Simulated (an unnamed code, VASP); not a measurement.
# SnF4 (I4/mmm): VASP beside the unnamed code

Aim: how closely do two programs agree when they are given the same cell, functional and k mesh? The two relaxations start from unlike cells of this crystal (the structure described is the unnamed code's start), so only their ends are compared.

Program: the unnamed code. Level of theory: plane waves, with VASP 6.6.1 beside it; LDA. Results are calculated unless marked as measured.

## 1. Starting point

The structure is tetragonal, space group I4/mmm (No. 139). The conventional cell has a = 4.078 Å, b = 4.078 Å, c = 7.769 Å, α = 90.00°, β = 90.00°, γ = 90.00°. Sn has 6 F at 1.90 to 2.04 Å nearest. Nearest to F lie 1 Sn at 1.90 Å. F has 2 Sn at 2.04 Å nearest. Farther neighbours and most contacts between anions are not listed.

## 2. The unnamed code: relaxation of cell and atoms, LDA

The unnamed code runs on its default PAW (the set named soft_2) files.

The relaxed volume is the usual yardstick between codes: in a stiff, nearly cubic crystal its relative difference is about their pressure difference at one cell divided by the bulk modulus.

File input.yaml:

```yaml
crystal:
  lattice:
    - [-2.0391568, 2.0391568, 3.8846531]
    - [2.0391568, -2.0391568, 3.8846531]
    - [2.0391568, 2.0391568, -3.8846531]
  atoms:
    - { symbol: Sn, position: [0.0, 0.0, 0.0] }
    - { symbol: F, position: [0.7556089, 0.7556089, 0.0] }
    - { symbol: F, position: [0.5, 0.0, 0.5] }
    - { symbol: F, position: [0.0, 0.5, 0.5] }
    - { symbol: F, position: [0.2443911, 0.2443911, 0.0] }
basis:
  ecutwfc: 420
  xc_grid: 2
hamiltonian:
  xc: lda
kpoints:
  mp_grid: { grid: [10, 10, 10] }
scf:
  occupations: { method: fixed }
  max_iter: 100
relax:
  f_tol: 0.005
  max_steps: 60
  cell: {}
output:
  forces: true
  stress: true
checkpoint:
  write: "../cell.run"
  compress: false
  write_wavefunctions: false
  write_every: 100000
```

Run with:

```console
dft run input.yaml --threads 4 --pin off --max-ram 9420MiB --backend cpu --events-out ev --progress --plain --runs-dir out
```

Numbers of over 12 decimals in the logs are rounded to 6 here.

The log of the run:

```text
Engine: dft, aarch64-unknown-linux-gnu
Pseudopotentials: kind: paw
Pseudopotential: Sn, paw, valence charge 14, recommended cutoff 420 eV (normal), Sn.paw
Pseudopotential: F, paw, valence charge 7, recommended cutoff 420 eV (normal), F.paw
Functional definition: SPW92
  exchange = slater_x
  correlation = pw_c
Crystal: 5 atoms, lattice volume = 64.612 Å³
Basis set: ecut = 420 eV, 1257 PW (Γ), exchange–correlation on 72×72×72 points (8 copies of the dense FFT grid, shifted against one another)
Bands: 26, of which v1, the nominal top of the filled ones, is band 21 counted from 1 (20 counted from 0)
Symmetry: 16 space group operations
Space group: I4/mmm (ITA 139), of the structure as read, at distance tolerance 4.0e-5 Å
k-points: 102 of 1000
Non-local potential: Sn, projectors of the file, l = 0: 2, l = 1: 2, l = 2: 2, l = 3: 2
Non-local potential: F, projectors of the file, l = 0: 2, l = 1: 2, l = 2: 1
PAW form: soft (Blöchl's): semilocal exchange-correlation on the pseudo side does not see the compensation charge
PAW frozen core: Sn, regenerated for the run's functional, and the local potential with it (the file was generated under x = pbe(κ = 0.804, μ = 0.219515), c = pbe(β = 0.066725))
PAW frozen core: F, regenerated for the run's functional, and the local potential with it (the file was generated under x = pbe(κ = 0.804, μ = 0.219515), c = pbe(β = 0.066725))
PAW one-centre angular grid: Sn, 590 points (default); XC on 64 Gauss nodes
PAW one-centre angular grid: F, 110 points (default); XC on 64 Gauss nodes
Initial density: superposition of atomic densities (neutral atoms: chi_scale 0, normalization atom), corrected by the library's trained network
Initial wavefunctions: pseudopotential atomic-orbital guess
Functional: x = slater, c = lda
SCF iter   1: F=—  HF=-9055.202247 eV  |F-HF|=—  |Δ(HF+E_count)|=         —  Δρ=2.14e-2  dr2=2.03e-1  ethr=1.77e-3  ⟨swp⟩=4.5  Hψ=10857  notcnv=0  defer=297
preconditioner: auto → none  [insulator: Δε(μ)=2.945 eV  Ē_g=19.912 eV  n_scr=14 (ndim 8)  ℏωp=29.9 eV  f_vac=0.091  ε∞_Penn≈3.3]
SCF iter   2: F=—  HF=-9055.152387 eV  |F-HF|=—  |Δ(HF+E_count)|=   4.99e-2  Δρ=1.04e-2  dr2=3.40e-2  ethr=4.83e-4  ⟨swp⟩=2.3  Hψ=5622  notcnv=0  defer=294
SCF iter   3: F=—  HF=-9055.140898 eV  |F-HF|=—  |Δ(HF+E_count)|=   1.15e-2  Δρ=2.00e-3  dr2=1.26e-3  ethr=8.11e-5  ⟨swp⟩=2.7  Hψ=4198  notcnv=0  defer=203
automatic band count: iteration 3 solves 25 bands in place of 26: the levels show a gap, and the empty bands left out lie too high to hold charge; the band table lists the bands solved (type scf.n_extra_bands for more)
SCF iter   4: F=—  HF=-9055.140553 eV  |F-HF|=—  |Δ(HF+E_count)|=   3.45e-4  Δρ=1.06e-3  dr2=4.77e-4  ethr=3.00e-6  ⟨swp⟩=2.6  Hψ=4629  notcnv=0  defer=204
SCF iter   5: F=—  HF=-9055.140422 eV  |F-HF|=—  |Δ(HF+E_count)|=   1.31e-4  Δρ=2.62e-4  dr2=1.63e-5  ethr=1.14e-6  ⟨swp⟩=2.0  Hψ=3736  notcnv=0  defer=203
SCF iter   6: F=—  HF=-9055.140416 eV  |F-HF|=—  |Δ(HF+E_count)|=   5.72e-6  Δρ=2.58e-5  dr2=2.11e-7  ethr=3.88e-8  ⟨swp⟩=2.6  Hψ=4672  notcnv=0
SCF iter   7: F=-9055.140416 eV  HF=-9055.140416 eV  |F-HF|=8.69e-10  |Δ(HF+E_count)|=   3.19e-8  Δρ=4.14e-6  dr2=4.05e-9  ethr=2.38e-10  ⟨swp⟩=4.3  Hψ=8628  notcnv=0
SCF 1 converged in 7 iterations: F = -9055.140416 eV  dr2 = 4.05e-9
  greatest PAW one-centre occupation: 0.997 electrons in one spin orbital (limit 2), on the Sn atom at site 0 (counted from 0), in its partial waves of l = 2
relax step   1: F+E_penalty+E_count = -9055.14041625 eV  Δ(F+E_penalty+E_count) = +0.000e0 eV  max|allowed force component| = 4.271e-1 eV/Å  Δτ_max = 0.0000 Å  P = -3.796 GPa  Ω = 64.612 Å³  (7 SCF iters, dr2 threshold 1.00e-7 eV, accepted)
[...]
relax step   6: F+E_penalty+E_count = -9055.16944401 eV  Δ(F+E_penalty+E_count) = +1.142e-4 eV  max|allowed force component| = 2.830e-3 eV/Å  Δτ_max = 0.0006 Å  P = -0.002 GPa  Ω = 61.904 Å³  energy of the carried Pulay correction = +3.674e-3 eV  (4 SCF iters, dr2 threshold 4.25e-8 eV, accepted)
[...]
relax step   7: F+E_penalty+E_count = -9055.16591865 eV  Δ(F+E_penalty+E_count) = +3.525e-3 eV  max|allowed force component| = 2.237e-3 eV/Å  Δτ_max = 0.0000 Å  P = -0.052 GPa  Ω = 61.904 Å³  stress off target by 1.19e-1 GPa  SCF on the basis re-selected at this cell (its energy is not comparable with the rows above)  (6 SCF iters)
[...]
relax step   8: F+E_penalty+E_count = -9055.16653489 eV  Δ(F+E_penalty+E_count) = -6.162e-4 eV  max|allowed force component| = 5.037e-4 eV/Å  Δτ_max = 0.0023 Å  P = -0.004 GPa  Ω = 61.822 Å³  energy of the carried Pulay correction = +5.897e-4 eV  (5 SCF iters, dr2 threshold 3.52e-8 eV, accepted)
[...]
relax step   9: F+E_penalty+E_count = -9055.16586806 eV  Δ(F+E_penalty+E_count) = +6.668e-4 eV  max|allowed force component| = 6.887e-4 eV/Å  Δτ_max = 0.0000 Å  P = -0.008 GPa  Ω = 61.822 Å³  stress off target by 1.99e-2 GPa  SCF on the basis re-selected at this cell (its energy is not comparable with the rows above)  (5 SCF iters)
basis re-selected at this cell: Δ(F+E_penalty+E_count) = +6.668e-4 eV, ΔP = -0.004 GPa vs the last step (what re-selecting the basis moved, of the pressure what is left beyond the Pulay correction that the steps carried, after the strain that the cell walked since its last selection, with what the two solves' SCF thresholds leave and, on support functions, any second-order correction that the steps lacked; it is no m [...]
SCF converged after 5 iterations
Free energy (F): -9055.165868 eV
Harris-Foulkes:  -9055.165868 eV  (|F-HF|=1.46e-11)
Internal energy: -9055.165868 eV  (E = F + TS)
E sigma→0 (E₀):  -9055.165868 eV
Fermi energy:    2.871482 eV
--- Per-component energies (eV) ---
  E_band       = -285.421789
  E_kinetic    = 1009.436133
  E_local      = -3280.353471  (includes V_loc(G=0)·N_el)
  E_nonlocal   = 279.087789
  E_hartree    = 1423.251165
  E_xc         = -684.981537
  E_vxc        = -495.842721  (∫ρ·V_xc dr)
  E_paw        = -4758.602306  (= ΣΔE_a)
  E_vpaw       = -644.259875  (= ΣTr[D̂ρ^β])
  E_aug_tail   = 0.008066  (compensation charges beyond the density's cutoff)
  E_ewald      = -3043.889613
  E_core_change = 0.877905  (= ΣΔE_core)
  E_smearing   = -0.000000  (= −TS)
  E_closure    = 0.000000  (closes the sum)
  Σ components = -9055.165868   (vs F -9055.165868, Δ=0.00e0)
--- Forces (eV/Å), atoms counted from 1 ---
  atom   1  Sn     0.00000000     0.00000000    -0.00000000
  atom   2  F      0.00000000    -0.00000000    -0.00068866
  atom   3  F      0.00000000     0.00000000     0.00000000
  atom   4  F      0.00000000    -0.00000000    -0.00000000
  atom   5  F     -0.00000000     0.00000000     0.00068866
  max |Σ_I F_I| component: 2.17e-19 eV/Å
--- Stress (GPa, compression-positive) ---
       -0.002351      -0.000000       0.000000
       -0.000000      -0.002351      -0.000000
        0.000000      -0.000000      -0.019940
  P = ⅓ Tr σ = -0.0082 GPa (-0.082 kbar)
--- Relaxed structure (6 steps of the walk, 6 accepted, 3 SCFs on fresh bases) ---
  F+E_penalty+E_count = -9055.16586806 eV   max|allowed force component| = 6.887e-4 eV/Å   (the final SCF, on the basis selected at the relaxed cell)
  cell:  # Å, volume = 61.8224 Å³
    - [-2.020666, 2.020666, 3.785271]
    - [2.020666, -2.020666, 3.785271]
    - [2.020666, 2.020666, -3.785271]
  atoms:
    - { symbol: Sn, position: [2.232790716855526e-19, 2.232790716855528e-19, 0] }
    - { symbol: F, position: [0.751360, 0.751360, 0] }
    - { symbol: F, position: [0.5, 2.232790716855539e-19, 0.5] }
    - { symbol: F, position: [2.2327907168555196e-19, 0.5, 0.5] }
    - { symbol: F, position: [0.248640, 0.248640, 0] }
```

The job ended after 18 s (4 threads of Arm Neoverse V1, shared host; peak memory 0.45 GiB).

In the SCF lines HF is the Harris–Foulkes energy and dr2 the Hartree energy of the density residual, in eV; the loop may stop once dr2 is under the threshold and the program's other checks hold. Hψ counts applications of the Hamiltonian.

## 3. VASP: relaxation of cell and atoms, LDA

Its own start cell and the same functional (in two slightly different forms) and mesh now go to VASP, with its own data sets.

Lines of VASP's logs that name or quote its potential files are left out.

File INCAR:

```
SYSTEM = SnF4
PREC = Accurate
ENCUT = 600
EDIFF = 1E-07
NELM = 120
ISMEAR = 0
SIGMA = 0.01
LREAL = .FALSE.
ALGO = Normal
GGA = CA
NBANDS = 27
LORBIT = 11
LWAVE = .FALSE.
LCHARG = .FALSE.
ISIF = 3
IBRION = 2
NSW = 80
EDIFFG = -0.005
LASPH = .TRUE.
GGA_COMPAT = .FALSE.
NELMIN = 4
EFERMI = MIDGAP
KPAR = 2
```

File POSCAR:

```
SnF4
1.0
   -2.0219991783      2.0219991783      3.7421512606
    2.0219991783     -2.0219991783      3.7421512606
    2.0219991783      2.0219991783     -3.7421512606
Sn F
1 4
Direct
    0.0000000000      0.0000000000      0.0000000000
    0.7472807643      0.7472807643      0.0000000000
    0.5000000000      0.0000000000      0.5000000000
    0.0000000000      0.5000000000      0.5000000000
    0.2527192357      0.2527192357      0.0000000000
```

File KPOINTS:

```
Automatic mesh
0
Gamma
10 10 10
0 0 0
```

Potentials, in the order of the species: Sn_d and F (LDA family, release 64).

Run with:

```console
mpirun -np 2 vasp_std
```

The log of the run:

```text
[banner, memory and clock lines left out]
running    2 mpi-ranks, on    1 nodes
 distrk:  each k-point on    1 cores,    2 groups
 distr:  one band on    1 cores,    1 groups

 POSCAR found type information on POSCAR SnF
 POSCAR found :  2 types and       5 ions
 LDA part: xc-table for (Slater(with rela. corr.)+CA(PZ))
 , standard interpolation
 POSCAR, INCAR and KPOINTS ok, starting setup
 FFT: planning ... GRIDC
 FFT: planning ... GRID_SOFT
 FFT: planning ... GRID
 WAVECAR not read
 entering main loop
       N       E                     dE             d eps       ncg     rms          rms(c)
DAV:   1     0.555786671068E+03    0.55579E+03   -0.24631E+04  5829   0.237E+03
DAV:   2     0.330904279900E+02   -0.52270E+03   -0.50036E+03  6437   0.646E+02
DAV:   3    -0.264913423501E+02   -0.59582E+02   -0.59121E+02  5944   0.190E+02
DAV:   4    -0.285221307813E+02   -0.20308E+01   -0.20265E+01  6992   0.375E+01
DAV:   5    -0.285670325268E+02   -0.44902E-01   -0.44894E-01  6798   0.555E+00    0.111E+01
DAV:   6    -0.257980266062E+02    0.27690E+01   -0.83141E+00  8135   0.412E+01    0.513E+00
DAV:   7    -0.256752483987E+02    0.12278E+00   -0.47462E-01  6970   0.592E+00    0.234E+00
DAV:   8    -0.256015838974E+02    0.73665E-01   -0.90083E-02  8295   0.382E+00    0.424E-01
DAV:   9    -0.255986844368E+02    0.28995E-02   -0.13172E-02  8527   0.155E+00    0.132E-01
DAV:  10    -0.255987827107E+02   -0.98274E-04   -0.25956E-03  6603   0.425E-01    0.660E-02
DAV:  11    -0.255987650870E+02    0.17624E-04   -0.89138E-05  7638   0.941E-02    0.281E-02
DAV:  12    -0.255987639370E+02    0.11500E-05   -0.22413E-05  7992   0.590E-02    0.130E-02
DAV:  13    -0.255987633990E+02    0.53802E-06   -0.45695E-06  7151   0.282E-02    0.515E-03
DAV:  14    -0.255987633190E+02    0.80031E-07   -0.69689E-07  7388   0.980E-03
   1 F= -.25598763E+02 E0= -.25598763E+02  d E =-.255988E+02
[...]
2 F= -.25598762E+02 E0= -.25598762E+02  d E =0.846196E-06
[...]
3 F= -.25598772E+02 E0= -.25598772E+02  d E =-.830220E-05
[...]
4 F= -.25598771E+02 E0= -.25598771E+02  d E =-.814243E-05
[...]
5 F= -.25598772E+02 E0= -.25598772E+02  d E =-.823847E-05
[...]
6 F= -.25598772E+02 E0= -.25598772E+02  d E =-.825325E-05
 curvature:  -0.07 expect dE=-0.628E-06 dE for cont linesearch -0.687E-08
 trial: gam= 0.32948 g(F)=  0.841E-05 g(S)=  0.933E-06 ort =-0.186E-05 (trialstep = 0.900E+00)
 search vector abs. value=  0.118E-04
 bond charge predicted
       N       E                     dE             d eps       ncg     rms          rms(c)
DAV:   1    -0.255988233946E+02   -0.51822E-04   -0.29716E-03  5733   0.558E-01    0.541E-02
DAV:   2    -0.255987818801E+02    0.41515E-04   -0.16928E-04  5805   0.109E-01    0.141E-02
DAV:   3    -0.255987776336E+02    0.42465E-05   -0.10436E-05  6948   0.736E-02    0.554E-03
DAV:   4    -0.255987766757E+02    0.95785E-06   -0.22776E-06  7534   0.463E-02    0.136E-03
DAV:   5    -0.255987766748E+02    0.92496E-09   -0.61200E-07  5666   0.609E-03
   7 F= -.25598777E+02 E0= -.25598777E+02  d E =-.510255E-05
 trial-energy change:   -0.000005  1 .order   -0.000004   -0.000008   -0.000000
 step:   0.9078(harm=  0.9142)  dis= 0.00037  next Energy=   -25.598777 (dE=-0.510E-05)
 reached required accuracy - stopping structural energy minimisation
```

From OUTCAR (step 3):

```text
ion  position               nearest neighbor table
   1  0.000  0.000  0.000-   2 1.89   5 1.89   4 2.02   3 2.02   4 2.02   3 2.02
   2  0.747  0.747  0.000-   1 1.89
   3  0.500  0.000  0.500-   1 2.02   1 2.02
   4  0.000  0.500  0.500-   1 2.02   1 2.02
   5  0.253  0.253  0.000-   1 1.89

  LATTYP: Found a body centered tetragonal cell.
 ALAT       =     4.0439983566
 C/A-ratio  =     1.8507184873

 Subroutine GETGRP returns: Found 16 space group operations
 (whereof 16 operations were pure point group operations)

The static configuration has the point symmetry D_4h.

 Found    102 irreducible k-points:

   k-points           NKPTS =    102   k-points in BZ     NKDIM =    102   number of bands    NBANDS=     27

   dimension x,y,z NGX =    40 NGY =   40 NGZ =   40
   dimension x,y,z NGXF=    80 NGYF=   80 NGZF=   80

   ENCUT  =  600.0 eV  44.10 Ry    6.64 a.u.   9.41  9.41  9.41*2*pi/ulx,y,z

   NELECT =      42.0000    total number of electrons

 k-points in reciprocal lattice and weights: Automatic mesh
   0.00000000  0.00000000  0.00000000       0.001
   0.10000000  0.00000000 -0.00000000       0.008
   0.20000000  0.00000000 -0.00000000       0.008
   0.30000000  0.00000000 -0.00000000       0.008
   0.40000000  0.00000000 -0.00000000       0.008
   0.50000000  0.00000000  0.00000000       0.004
   0.10000000  0.10000000 -0.00000000       0.008
   0.20000000  0.10000000 -0.00000000       0.016
   0.30000000  0.10000000 -0.00000000       0.016
[...]
-0.40000000 -0.40000000  0.40000000       0.002
   0.50000000  0.50000000  0.50000000       0.001

 average (electrostatic) potential at core
       1-104.0080       2 -75.6377       3 -76.9524       4 -76.9524       5 -75.6377

 E-fermi :   1.8102

 k-point     1 :       0.0000    0.0000    0.0000
  band No.  band energies     occupation
    ...
     17      -1.1208      2.00000
     18      -1.1208      2.00000
     19      -0.8689      2.00000
     20       0.0099      2.00000
     21       0.0099      2.00000
     22       3.4296      0.00000
     23      12.0424      0.00000
     24      12.7722      0.00000
     25      12.7722      0.00000
     26      14.1538      0.00000
    ...

 k-point     2 :       0.1000    0.0000   -0.0000
  band No.  band energies     occupation
    ...
     17      -1.0845      2.00000
     18      -0.9950      2.00000
     19      -0.9295      2.00000
     20      -0.0683      2.00000
     21      -0.0123      2.00000
     22       3.6471      0.00000
     23      11.9613      0.00000
     24      12.6863      0.00000
     25      12.7166      0.00000
     26      14.0859      0.00000
    ...

 k-point     3 :       0.2000    0.0000   -0.0000
  band No.  band energies     occupation
    ...
     17      -1.0938      2.00000
     18      -0.9844      2.00000
     19      -0.7558      2.00000
     20      -0.2054      2.00000
     21      -0.0761      2.00000
     22       4.2171      0.00000
     23      11.5681      0.00000
     24      12.5107      0.00000
     25      12.5828      0.00000
     26      14.0276      0.00000
    ...

  Total       -0.0140833     -0.0140833      0.0043711      0.0000000      0.0000000      0.0000000
  in kB       -0.3683984     -0.3683984      0.1143429      0.0000000      0.0000000      0.0000000
  external PRESSURE =      -0.2074846 kB  Pullay stress =       0.0000000 kB

  energy-cutoff  :      600.00
  volume of cell :       61.25
      direct lattice vectors                 reciprocal lattice vectors
    -2.022524216  2.022524216  3.743246053     0.000000000  0.247215829  0.133573907
     2.022524216 -2.022524216  3.743246053     0.247215829  0.000000000  0.133573907
     2.022524216  2.022524216 -3.743246053     0.247215829  0.247215829  0.000000000

 POSITION                                       TOTAL-FORCE (eV/Angst)
 -----------------------------------------------------------------------------------
      0.00000      0.00000      7.48649         0.000000      0.000000      0.000000
      2.02252      2.02252      1.85157        -0.000000     -0.000000      0.004595
      2.02252      0.00000      3.74325         0.000000      0.000000      0.000000
      0.00000      2.02252      3.74325         0.000000      0.000000      0.000000
      0.00000      0.00000      1.89168         0.000000      0.000000     -0.004595
 -----------------------------------------------------------------------------------
    total drift:                               -0.000000      0.000000      0.000000

  FREE ENERGIE OF THE ION-ELECTRON SYSTEM (eV)
  ---------------------------------------------------
  free  energy   TOTEN  =       -25.5987766748 eV

  energy  without entropy=      -25.5987766748  energy(sigma->0) =      -25.59877667

 reached required accuracy - stopping structural energy minimisation

 total charge
# of ion       s       p       d       tot
------------------------------------------
    1        0.848   1.036  10.417  12.301
    2        1.733   4.321   0.000   6.055
    3        1.724   4.373   0.000   6.097
    4        1.724   4.373   0.000   6.097
    5        1.733   4.321   0.000   6.055
--------------------------------------------------
tot          7.762  18.425  10.417  36.604

[... 3 further parts left out ...]
```

CONTCAR:

```
SnF4
   1.00000000000000
    -2.0225242158903178    2.0225242158903178    3.7432460528989573
     2.0225242158903178   -2.0225242158903178    3.7432460528989573
     2.0225242158903178    2.0225242158903178   -3.7432460528989573
  Sn              F
     1     4
Direct
     1.0000000000000000    1.0000000000000000    0.0000000000000000
     0.7473209478778401    0.7473209478778401    1.0000000000000000
     0.5000000000000000    1.0000000000000000    0.5000000000000000
     1.0000000000000000    0.5000000000000000    0.5000000000000000
     0.2526790521221600    0.2526790521221600    0.0000000000000000
```

## 4. Side by side

Known differences besides the potentials themselves: the two LDA forms differ slightly; fixed occupations in the unnamed code, narrow Gaussian smearing in VASP; the cutoff is 420 eV in the unnamed code and 600 eV in VASP; VASP's log shows a relativistic correction to its local exchange, the unnamed code's none; the unnamed code adds a Pulay correction to the stress that steers its cell, VASP none. Total energies have different zeros and are not compared.

Both answers:

| quantity | unnamed code | VASP | difference |
| --- | --- | --- | --- |
| volume (Å³) | 61.82 | 61.25 | +0.94 % |
| edge a after relaxation, in the typed setting (Å) | 4.743 | 4.711 | +0.68 % |

## 5. What came out

| Property | Result |
| --- | --- |
| difference in volume (relaxation of cell and atoms, LDA) | 0.94 % |

The difference in volume is 0.94 % (relaxation of cell and atoms, LDA), within the 1.2 % picked in this series as the mark of a large difference, as far as the stopping tolerances let one tell. How closely two codes agree says nothing of how well the functional describes the real material.

[Lines on the potential files, build, host, timing and source positions are cut from VASP's logs without a mark.]

[Logs are printed without paths, hosts, clocks, repeated set-up lines and the standing remarks that a program may print on its own settings, such as how far it seeks lower states.]

[Hosts, paths, dates, database ids (printed as entryN), source tags and the programs' standing remarks are cut or masked in the printed files.]

[VASP runs that did not converge can be left out without a line of their own.]
